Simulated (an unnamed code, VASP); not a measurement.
# Ba in two plane-wave programs

One calculation is typed for both programs; each brings its own data sets. How far apart do they land? The cell is taken from a series of runs on this material, whose earlier steps may have relaxed, scaled, displaced or heated it; both programs get it as it stands.

Calculated with the unnamed code; plane waves, with VASP 6.6.1 beside it; PBEsol.

This is not the structure that Ba takes at ambient pressure and room temperature (bcc); it is a model or a phase of other conditions.

## Step 1: Starting point

Symmetry: Pm-3m, No. 221, cubic system. The conventional cell has a = 3.816 Å, b = 3.816 Å, c = 3.816 Å, α = 90.00°, β = 90.00°, γ = 90.00°. Nearest to Ba lie 6 Ba at 3.82 Å.

## Step 2: VASP: relaxation of cell and atoms, PBEsol

The relaxed volume is the usual yardstick between codes: in a stiff, nearly cubic crystal its relative difference is about their pressure difference at one cell divided by the bulk modulus.

Lines of VASP's logs that name or quote its potential files are left out.

Contents of INCAR:

```
SYSTEM = Ba
PREC = Accurate ; ENCUT = 600
EDIFF = 1E-7 ; ISMEAR = 1
SIGMA = 0.15 ; LREAL = .FALSE.
LASPH = .TRUE. ; NELM = 80
ALGO = Fast ; ISIF = 3
LWAVE = .FALSE. ; LCHARG = .FALSE.
GGA = PS ; IBRION = 2
NSW = 80 ; EDIFFG = -0.001
```

Contents of POSCAR:

```
Ba
1.0
    3.8163539167      0.0000000000      0.0000000000
    0.0000000000      3.8163539167      0.0000000000
    0.0000000000      0.0000000000      3.8164200990
Ba
1
Direct
    0.5000000000      0.5000000000      0.5000000000
```

Contents of KPOINTS:

```
regular mesh
0
G
  10 10 10
  0 0 0
```

PAW data sets: Ba_sv (PBE family, release 64).

The run is started by

```console
mpirun -np 1 vasp_std > vasp.out
```

Numbers of over 12 decimals in the logs are rounded to 6 here.

What it wrote:

```text
[banner, memory and clock lines left out]
POSCAR found type information on POSCAR Ba
 POSCAR found :  1 types and       1 ions
|                                                                             |
|                                                                             |
|     You enforced a specific xc type in the INCAR file but a different       |
|     [... a line on the potential file left out ...]
|     I HOPE YOU KNOW WHAT YOU ARE DOING!                                     |
|                                                                             |

 LDA part: xc-table for (Slater+PW92), standard interpolation
 POSCAR, INCAR and KPOINTS ok, starting setup
 FFT: planning ... GRIDC
 FFT: planning ... GRID_SOFT
 FFT: planning ... GRID
 WAVECAR not read
 entering main loop
N       E                     dE             d eps       ncg     rms          rms(c)
DAV:   1     0.672757227308E+02    0.67276E+02   -0.48794E+03  2268   0.102E+03
DAV:   2     0.851631440887E+00   -0.66424E+02   -0.65728E+02  2794   0.159E+02
DAV:   3    -0.176672028642E+01   -0.26184E+01   -0.26081E+01  2753   0.419E+01
DAV:   4    -0.185752968532E+01   -0.90809E-01   -0.90759E-01  3535   0.469E+00
DAV:   5    -0.185792163800E+01   -0.39195E-03   -0.39195E-03  2907   0.313E-01    0.215E+00
RMM:   6    -0.184893984417E+01    0.89818E-02   -0.88704E-03  2384   0.918E-01    0.127E+00
RMM:   7    -0.184437475563E+01    0.45651E-02   -0.24580E-02  2424   0.143E+00    0.632E-02
RMM:   8    -0.184476078850E+01   -0.38603E-03   -0.30777E-03  2599   0.415E-01    0.250E-02
RMM:   9    -0.184482060978E+01   -0.59821E-04   -0.48379E-04  2659   0.120E-01    0.154E-02
RMM:  10    -0.184482668106E+01   -0.60713E-05   -0.61719E-05  2948   0.486E-02    0.574E-03
RMM:  11    -0.184482846199E+01   -0.17809E-05   -0.17129E-05  2942   0.198E-02    0.126E-03
RMM:  12    -0.184482892100E+01   -0.45901E-06   -0.34930E-06  2788   0.983E-03    0.159E-03
RMM:  13    -0.184482908980E+01   -0.16880E-06   -0.10415E-06  2298   0.465E-03    0.929E-04
RMM:  14    -0.184482910497E+01   -0.15170E-07   -0.28901E-07  1884   0.241E-03
   1 F= -.18448291E+01 E0= -.18447273E+01  d E =-.184483E+01
[...]
2 F= -.18453623E+01 E0= -.18453148E+01  d E =-.533238E-03
[...]
3 F= -.18455552E+01 E0= -.18455699E+01  d E =-.726132E-03
[...]
4 F= -.18455549E+01 E0= -.18455674E+01  d E =-.725837E-03
       N       E                     dE             d eps       ncg     rms          rms(c)
DAV:   1    -0.184555522543E+01   -0.32135E-06   -0.57729E-07  3191   0.534E-03    0.191E-03
RMM:   2    -0.184555535679E+01   -0.13136E-06   -0.65161E-08  1261   0.208E-03    0.103E-03
RMM:   3    -0.184555553728E+01   -0.18049E-06   -0.10598E-07  1498   0.240E-03    0.868E-05
RMM:   4    -0.184555552392E+01    0.13363E-07   -0.11498E-08  1144   0.809E-04
   5 F= -.18455555E+01 E0= -.18455679E+01  d E =-.581456E-06
[... lines that VASP prints between these steps are left out, but for these:]
WARNING in EDDRMM: call to ZHEGV failed, returncode =   6  3      5
WARNING in EDDRMM: call to ZHEGV failed, returncode =   8  4      5
 ZBRENT: interpolating
 ZBRENT: accuracy reached
 reached required accuracy - stopping structural energy minimisation
```

Parts of OUTCAR (step 2):

```text
 ion  position               nearest neighbor table
   1  0.500  0.500  0.500-

----------------------------------------------------------------------------------------

  volume of cell :      55.5845

  direct lattice vectors                    reciprocal lattice vectors
     3.816353917  0.000000000  0.000000000     0.262030205  0.000000000  0.000000000
     0.000000000  3.816353917  0.000000000     0.000000000  0.262030205  0.000000000
     0.000000000  0.000000000  3.816420099     0.000000000  0.000000000  0.262025661

 Following reciprocal coordinates:
            Coordinates               Weight
  0.000000  0.000000  0.000000      1.000000
  0.100000  0.000000  0.000000      4.000000
  0.200000  0.000000  0.000000      4.000000
  0.300000  0.000000  0.000000      4.000000
  0.400000  0.000000  0.000000      4.000000
  0.500000  0.000000  0.000000      2.000000
  0.100000  0.100000  0.000000      4.000000
  0.200000  0.100000  0.000000      8.000000
  0.300000  0.100000  0.000000      8.000000
  0.400000  0.100000  0.000000      8.000000
  0.500000  0.100000  0.000000      4.000000
  0.200000  0.200000  0.000000      4.000000
  0.300000  0.200000  0.000000      8.000000
  0.400000  0.200000  0.000000      8.000000
  0.500000  0.200000  0.000000      4.000000
  0.300000  0.300000  0.000000      4.000000
  0.400000  0.300000  0.000000      8.000000
  0.500000  0.300000  0.000000      4.000000
  0.400000  0.400000  0.000000      4.000000
  0.500000  0.400000  0.000000      4.000000
  0.500000  0.500000  0.000000      1.000000
  0.000000  0.000000  0.100000      2.000000
  0.100000  0.000000  0.100000      8.000000
  0.200000  0.000000  0.100000      8.000000
 [... further k-points ...]
   k-points           NKPTS =    126   k-points in BZ     NKDIM =    126   number of bands    NBANDS=      9
   number of dos      NEDOS =    301   number of ions     NIONS =      1
   total plane-waves  NPLWV =  27000
   dimension x,y,z NGX =    30 NGY =   30 NGZ =   30
   dimension x,y,z NGXF=    60 NGYF=   60 NGZF=   60
[...]
k-point     5 :       0.4000    0.0000    0.0000
  band No.  band energies     occupation
      1     -27.1496      2.00000
      2     -12.7805      2.00000
      3     -11.8772      2.00000
      4     -11.8772      2.00000
      5       0.8738      2.00000
      6       2.3169     -0.00006
      7       2.9569     -0.00000
      8       4.7552     -0.00000
      9       4.7552     -0.00000

 k-point     6 :       0.5000    0.0000    0.0000
  band No.  band energies     occupation
      1     -27.1417      2.00000
      2     -12.8585      2.00000
      3     -11.8688      2.00000
      4     -11.8688      2.00000
      5       1.1475      2.00000
      6       2.3876     -0.00000
      7       2.8209     -0.00000
      8       4.6006     -0.00000
      9       4.6006     -0.00000

 k-point     7 :       0.1000    0.1000    0.0000
  band No.  band energies     occupation
      1     -27.2081      2.00000
      2     -12.0487      2.00000
      3     -12.0364      2.00000
      4     -11.9390      2.00000
      5      -0.4707      2.00000
      6       1.9324      0.12098
      7       2.0654     -0.05238
      8       6.2093      0.00000
      9       6.5952      0.00000

 [... further k-points ...]

------------------------ aborting loop because EDIFF is reached ----------------------------------------

  FORCE on cell =-STRESS in cart. coord.  units (eV):
  Direction    XX          YY          ZZ          XY          YZ          ZX
  --------------------------------------------------------------------------------------
  augment    -9.81358    -9.81358    -9.81358    -0.00000    -0.00000     0.00000
  -------------------------------------------------------------------------------------
  Total       -0.0000229     -0.0000229     -0.0000180      0.0000000      0.0000000      0.0000000
  in kB       -0.0006459     -0.0006459     -0.0005092      0.0000000      0.0000000      0.0000000
  external PRESSURE =      -0.0006003 kB  Pullay stress =       0.0000000 kB

 VOLUME and BASIS-vectors are now :
 -----------------------------------------------------------------------------
  energy-cutoff  :      600.00
  volume of cell :       56.77
      direct lattice vectors                 reciprocal lattice vectors
     3.843318221  0.000000000  0.000000000     0.260191830  0.000000000  0.000000000
     0.000000000  3.843318221 -0.000000000     0.000000000  0.260191830  0.000000000
     0.000000000 -0.000000000  3.843317685     0.000000000  0.000000000  0.260191866

 POSITION                                       TOTAL-FORCE (eV/Angst)
 -----------------------------------------------------------------------------------
      1.92166      1.92166      1.92166         0.000000     -0.000000      0.000000
 -----------------------------------------------------------------------------------
    total drift:                                0.000000      0.000000      0.000000

  FREE ENERGIE OF THE ION-ELECTRON SYSTEM (eV)
  ---------------------------------------------------
  free  energy   TOTEN  =        -1.8455555239 eV

  energy  without entropy=       -1.8455926804  energy(sigma->0) =       -1.84556791

 reached required accuracy - stopping structural energy minimisation

[... 17 further parts left out ...]
```

## Step 3: unnamed code: relaxation of cell and atoms, PBEsol

Unnamed-code runs on norm-conserving files, of PseudoDojo where its log says so.

The same cell, functional, mesh and smearing now go to the unnamed code, which takes its cutoff from its data sets.

Contents of input.yaml:

```yaml
crystal:
  lattice:
    - [3.8163539167, 0.0, 0.0]
    - [0.0, 3.8163539167, 0.0]
    - [0.0, 0.0, 3.816420099]
  atoms:
    - { symbol: Ba, position: [0.5, 0.5, 0.5] }
kpoints:
  mp_grid: { grid: [10, 10, 10] }
hamiltonian:
  xc: pbesol
  pseudopotentials: { kind: nc, accuracy: standard }
scf:
  occupations: { method: methfessel_paxton, width: 0.15 }
output:
  forces: true
  stress: true
  eigenvalues: true
relax:
  adjacent_minimum: "off"
  f_tol: 0.001
  max_steps: 60
  cell: { stress_tol: 0.01 }
```

The run is started by

```console
dft run input.yaml --threads 4 --pin off --max-ram 7168MiB --backend cpu --events-out ev --progress --plain --runs-dir out
```

What it wrote:

```text
Warning: 32 symmetry operations that the atoms keep within the bar at which the run's group was sought (crystal.symmetry.tolerance 1.0e-5, or twice it) were not taken beside the 16 unitary ones that the detection took (of a slab, those that keep its plane). If the more symmetric cell is meant, write the vectors of crystal.lattice to more decimals, or, with the positions in fractional coordinates, give it by lengths a [...]
Engine: dft, aarch64-unknown-linux-gnu
Pseudopotentials: kind: nc
Pseudopotential: Ba, nc, valence charge 10, recommended cutoff 770 eV (normal), Ba.nc.paw (PseudoDojo's, or run here from an input of PseudoDojo's; its table is named by hamiltonian.pseudopotentials.accuracy)
Functional definition: PBEsol
  exchange = pbesol_x
  correlation = pbesol_c
Crystal: 1 atoms, lattice volume = 55.584 Å³
Basis set: ecut = 770 eV, 2721 PW (Γ), exchange–correlation on 72×72×72 points (8 copies of the dense FFT grid, shifted against one another)
Bands: 9, of which v1, the nominal top of the filled ones, is band 5 counted from 1 (4 counted from 0)
Symmetry: 16 space group operations
Space group: P4/mmm (ITA 123), of the structure as read, at distance tolerance 3.8e-5 Å
k-points: 126 of 1000
Non-local potential: Ba, projectors of the file, l = 0: 2, l = 1: 2, l = 2: 2, l = 3: 2
Initial density: superposition of atomic densities (chi_scale 0.1, normalization cell)
Initial wavefunctions: pseudopotential atomic-orbital guess
Functional: x = pbesol(κ = 0.804, μ = 0.123457), c = pbesol(β = 0.046)
SCF iter   1: F=—  HF=-761.696016 eV  |F-HF|=—  |Δ(HF+E_count)|=         —  Δρ=8.41e-3  dr2=5.03e-2  ethr=3.10e-3  ⟨swp⟩=11.0  Hψ=15120  notcnv=0
preconditioner: auto → none  [metal: Δε(μ)=0.047 eV  Ē_g=2.893 eV  σ=0.150 eV  W_gap=0.26  n_scr=6 (ndim 8)  ℏωp=7.0 eV  f_vac=0.000  D(μ)=0.88/eV (n_scr^D=6)  sad-step TF]
SCF iter   2: F=—  HF=-761.692785 eV  |F-HF|=—  |Δ(HF+E_count)|=   3.23e-3  S|Δr|=    0.00e0  Δρ=5.23e-3  dr2=2.39e-2  ethr=5.03e-4  ⟨swp⟩=1.3  Hψ=2186  notcnv=0
SCF iter   3: F=—  HF=-761.690076 eV  |F-HF|=—  |Δ(HF+E_count)|=   2.71e-3  S|Δr|=    0.00e0  Δρ=9.46e-4  dr2=4.36e-4  ethr=2.39e-4  ⟨swp⟩=2.8  Hψ=1964  notcnv=0
SCF iter   4: F=—  HF=-761.689995 eV  |F-HF|=—  |Δ(HF+E_count)|=   8.16e-5  S|Δr|=    0.00e0  Δρ=2.58e-4  dr2=6.42e-5  ethr=4.36e-6  ⟨swp⟩=2.1  Hψ=1815  notcnv=0
SCF iter   5: F=—  HF=-761.689970 eV  |F-HF|=—  |Δ(HF+E_count)|=   2.48e-5  S|Δr|=    0.00e0  Δρ=6.42e-5  dr2=3.17e-6  ethr=6.42e-7  ⟨swp⟩=2.5  Hψ=1775  notcnv=0
SCF iter   6: F=-761.689969 eV  HF=-761.689969 eV  |F-HF|=4.84e-8  |Δ(HF+E_count)|=   1.32e-6  S|Δr|=    0.00e0  Δρ=8.68e-6  dr2=6.32e-8  ethr=1.00e-9  ⟨swp⟩=12.1  Hψ=11440  notcnv=0
SCF 1 converged in 6 iterations: F = -761.689969 eV  dr2 = 6.32e-8
relax step   1: F+E_penalty+E_count = -761.68996864 eV  Δ(F+E_penalty+E_count) = +0.000e0 eV  max|allowed force component| = 0.000e0 eV/Å  Δτ_max = 0.0000 Å  P = -0.006 GPa  Ω = 55.584 Å³  (6 SCF iters, dr2 threshold 1.00e-7 eV, accepted)
Initial density: handed on by an earlier stage of this run
Initial wavefunctions: pseudopotential atomic-orbital guess (no wavefunctions were taken with the density)
iter 1 solved again at ethr=6.10e-7 eV; its pass at ethr=3.10e-3 eV (dr2=6.10e-5 eV) is discarded
SCF iter   1: F=—  HF=-761.689970 eV  |F-HF|=—  |Δ(HF+E_count)|=         —  Δρ=8.79e-6  dr2=6.51e-8  ethr=6.10e-7  ⟨swp⟩=4.3  Hψ=19722  notcnv=0
eigensolver tolerance schedule: the retry pair's looser diagonalisation over-reported the residual by 936.01 of it (diagonalisation noise at 0.23 of the residual, at the tolerance the schedule requests for it); recorded, not acted on — ethr = c·dr2/N_el stays at c = 1.0e-1
preconditioner: auto → none  [metal: Δε(μ)=0.034 eV  Ē_g=2.834 eV  σ=0.150 eV  W_gap=0.19  n_scr=6 (ndim 8)  ℏωp=7.0 eV  f_vac=0.000  D(μ)=0.93/eV (n_scr^D=6)]
SCF iter   2: F=—  HF=-761.689969 eV  |F-HF|=—  |Δ(HF+E_count)|=   1.77e-6  S|Δr|=    0.00e0  Δρ=2.69e-6  dr2=2.28e-9  ethr=6.51e-10  ⟨swp⟩=3.3  Hψ=2288  notcnv=0
SCF iter   3: F=—  HF=-761.689969 eV  |F-HF|=—  |Δ(HF+E_count)|=  4.53e-10  S|Δr|=    0.00e0  Δρ=8.82e-7  dr2=1.03e-10  ethr=2.28e-11  ⟨swp⟩=2.4  Hψ=1788  notcnv=0
SCF iter   4: F=—  HF=-761.689969 eV  |F-HF|=—  |Δ(HF+E_count)|=  2.41e-11  S|Δr|=    0.00e0  Δρ=6.32e-8  dr2=2.55e-12  ethr=1.03e-12  ⟨swp⟩=2.2  Hψ=1510  notcnv=0
SCF iter   5: F=-761.689969 eV  HF=-761.689969 eV  |F-HF|=1.14e-13  |Δ(HF+E_count)|=  2.27e-13  S|Δr|=    0.00e0  Δρ=1.69e-8  dr2=9.81e-14  ethr=1.00e-12  ⟨swp⟩=12.4  Hψ=8615  notcnv=0
SCF 2 converged in 5 iterations: F = -761.689969 eV  dr2 = 9.81e-14
relax step   2: F+E_penalty+E_count = -761.68996866 eV  Δ(F+E_penalty+E_count) = -1.930e-8 eV  max|allowed force component| = 0.000e0 eV/Å  Δτ_max = 0.0000 Å  P = -0.005 GPa  Ω = 55.584 Å³  stress off target by 5.62e-3 GPa  SCF on the basis re-selected at this cell (its energy is not comparable with the rows above)  (5 SCF iters)
basis re-selected at this cell: Δ(F+E_penalty+E_count) = -1.930e-8 eV, ΔP = +0.000 GPa vs the last step (what re-selecting the basis moved, of the pressure what is left beyond the Pulay correction that the steps carried, after the strain that the cell walked since its last selection, with what the two solves' SCF thresholds leave and, on support functions, any second-order correction that the steps lacked; it is no measure of the basis error at this ecutwfc). This SCF's stress stands 5.62e-3 GPa from its target on what of the cell is left free (relax.cell.stress_tol is 1.00e-2 GPa) and its largest allowed force component is 0.00e0 eV/Å (relax.f_tol is 1.00e-3 eV/Å): [rest of the remark cut]
SCF converged after 5 iterations
Stability not checked: this state was not tested for a lower state beside it, because cold or Methfessel-Paxton smearing, or corrected tetrahedra, fill the levels in a way that the test cannot read (fill_not_monotonic; see scf.lower_state_search)
Free energy (F): -761.689969 eV
Harris-Foulkes:  -761.689969 eV  (|F-HF|=1.14e-13)
Internal energy: -761.689635 eV  (E = F + TS)
E sigma→0 (E₀):  -761.689885 eV
Entropy (-TS):   -0.000334 eV (-0.334 meV/atom)
Fermi energy:    6.690529 eV
--- Per-component energies (eV) ---
  E_band       = -77.060651
  E_kinetic    = 177.360059
  E_local      = -445.743970  (includes V_loc(G=0)·N_el)
  E_nonlocal   = 106.542187
  E_hartree    = 112.569428
  E_xc         = -177.144109
  E_vxc        = -140.357780  (∫ρ·V_xc dr)
  E_ewald      = -535.273229
  E_smearing   = -0.000334  (= −TS)
  E_closure    = -0.000000  (closes the sum)
  Σ components = -761.689969   (vs F -761.689969, Δ=0.00e0)
--- Forces (eV/Å), atoms counted from 1 ---
  atom   1  Ba     0.00000000    -0.00000000     0.00000000
  max |Σ_I F_I| component: 1.58e-30 eV/Å
--- Stress (GPa, compression-positive) ---
       -0.005102       0.000000       0.000000
        0.000000      -0.005102       0.000000
        0.000000       0.000000      -0.005624
  P = ⅓ Tr σ = -0.0053 GPa (-0.053 kbar)
--- Band table (eV; the first three rows and the last of 126) ---
  k-point 0: bands = ["-22.3590", "-7.0494", "-7.0493", "-7.0493", "4.0698", "6.6278", "6.6278", "12.1026", "12.1026"]
  k-point 1: bands = ["-22.3508", "-7.1510", "-7.0407", "-7.0407", "4.2375", "6.6780", "6.8135", "11.5154", "11.5154"]
  k-point 2: bands = ["-22.3291", "-7.4047", "-7.0180", "-7.0180", "4.6665", "6.8178", "7.3133", "10.7315", "10.7315"]
  k-point 125: bands = ["-22.1038", "-7.7273", "-7.7273", "-7.7272", "6.5468", "6.5469", "6.5469", "10.0957", "12.6152"]
--- Relaxed structure (1 steps of the walk, 1 accepted, 1 SCFs on fresh bases) ---
  F+E_penalty+E_count = -761.68996866 eV   max|allowed force component| = 0.000e0 eV/Å   (the final SCF, on the basis selected at the relaxed cell)
  cell:  # Å, volume = 55.5845 Å³
    - [3.8163539167, 0.0, 0.0]
    - [0.0, 3.8163539167, 0.0]
    - [0.0, 0.0, 3.816420099]
  atoms:
    - { symbol: Ba, position: [0.5, 0.5, 0.500000] }
```

Run time: 7.8 s. Hardware: 4 threads of Arm Neoverse V1, shared host.

## Step 4: Side by side

Known differences besides the potentials themselves: the cutoff is 770 eV in the unnamed code and 600 eV in VASP; the unnamed code adds a Pulay correction to the stress that steers its cell, VASP none. Total energies have different zeros and are not compared.

The two programs side by side:

| quantity | unnamed code | VASP | difference |
| --- | --- | --- | --- |
| volume (Å³) | 55.58 | 56.77 | -2.09 % |
| edge a after relaxation, in the typed setting (Å) | 3.816 | 3.843 | -0.70 % |

## Step 5: Outcome

| Quantity | Value |
| --- | --- |
| difference in volume (relaxation of cell and atoms, PBEsol) | -2.1 % |

The difference in volume is -2.1 % (relaxation of cell and atoms, PBEsol), beyond the 1.2 % picked in this series as the mark of a large difference, as far as the stopping tolerances let one tell. What causes the difference of the relaxation of cell and atoms, PBEsol pair stays open here. How closely two codes agree says nothing of how well the functional describes the real material.

[Lines on the potential files, build, host, timing and source positions are cut from VASP's logs without a mark.]

[Logs are printed without paths, hosts, clocks, repeated set-up lines and the standing remarks that a program may print on its own settings, such as how far it seeks lower states.]

[Hosts, paths, dates, database ids (printed as entryN), source tags and the programs' standing remarks are cut or masked in the printed files.]

[VASP runs that did not converge can be left out without a line of their own.]
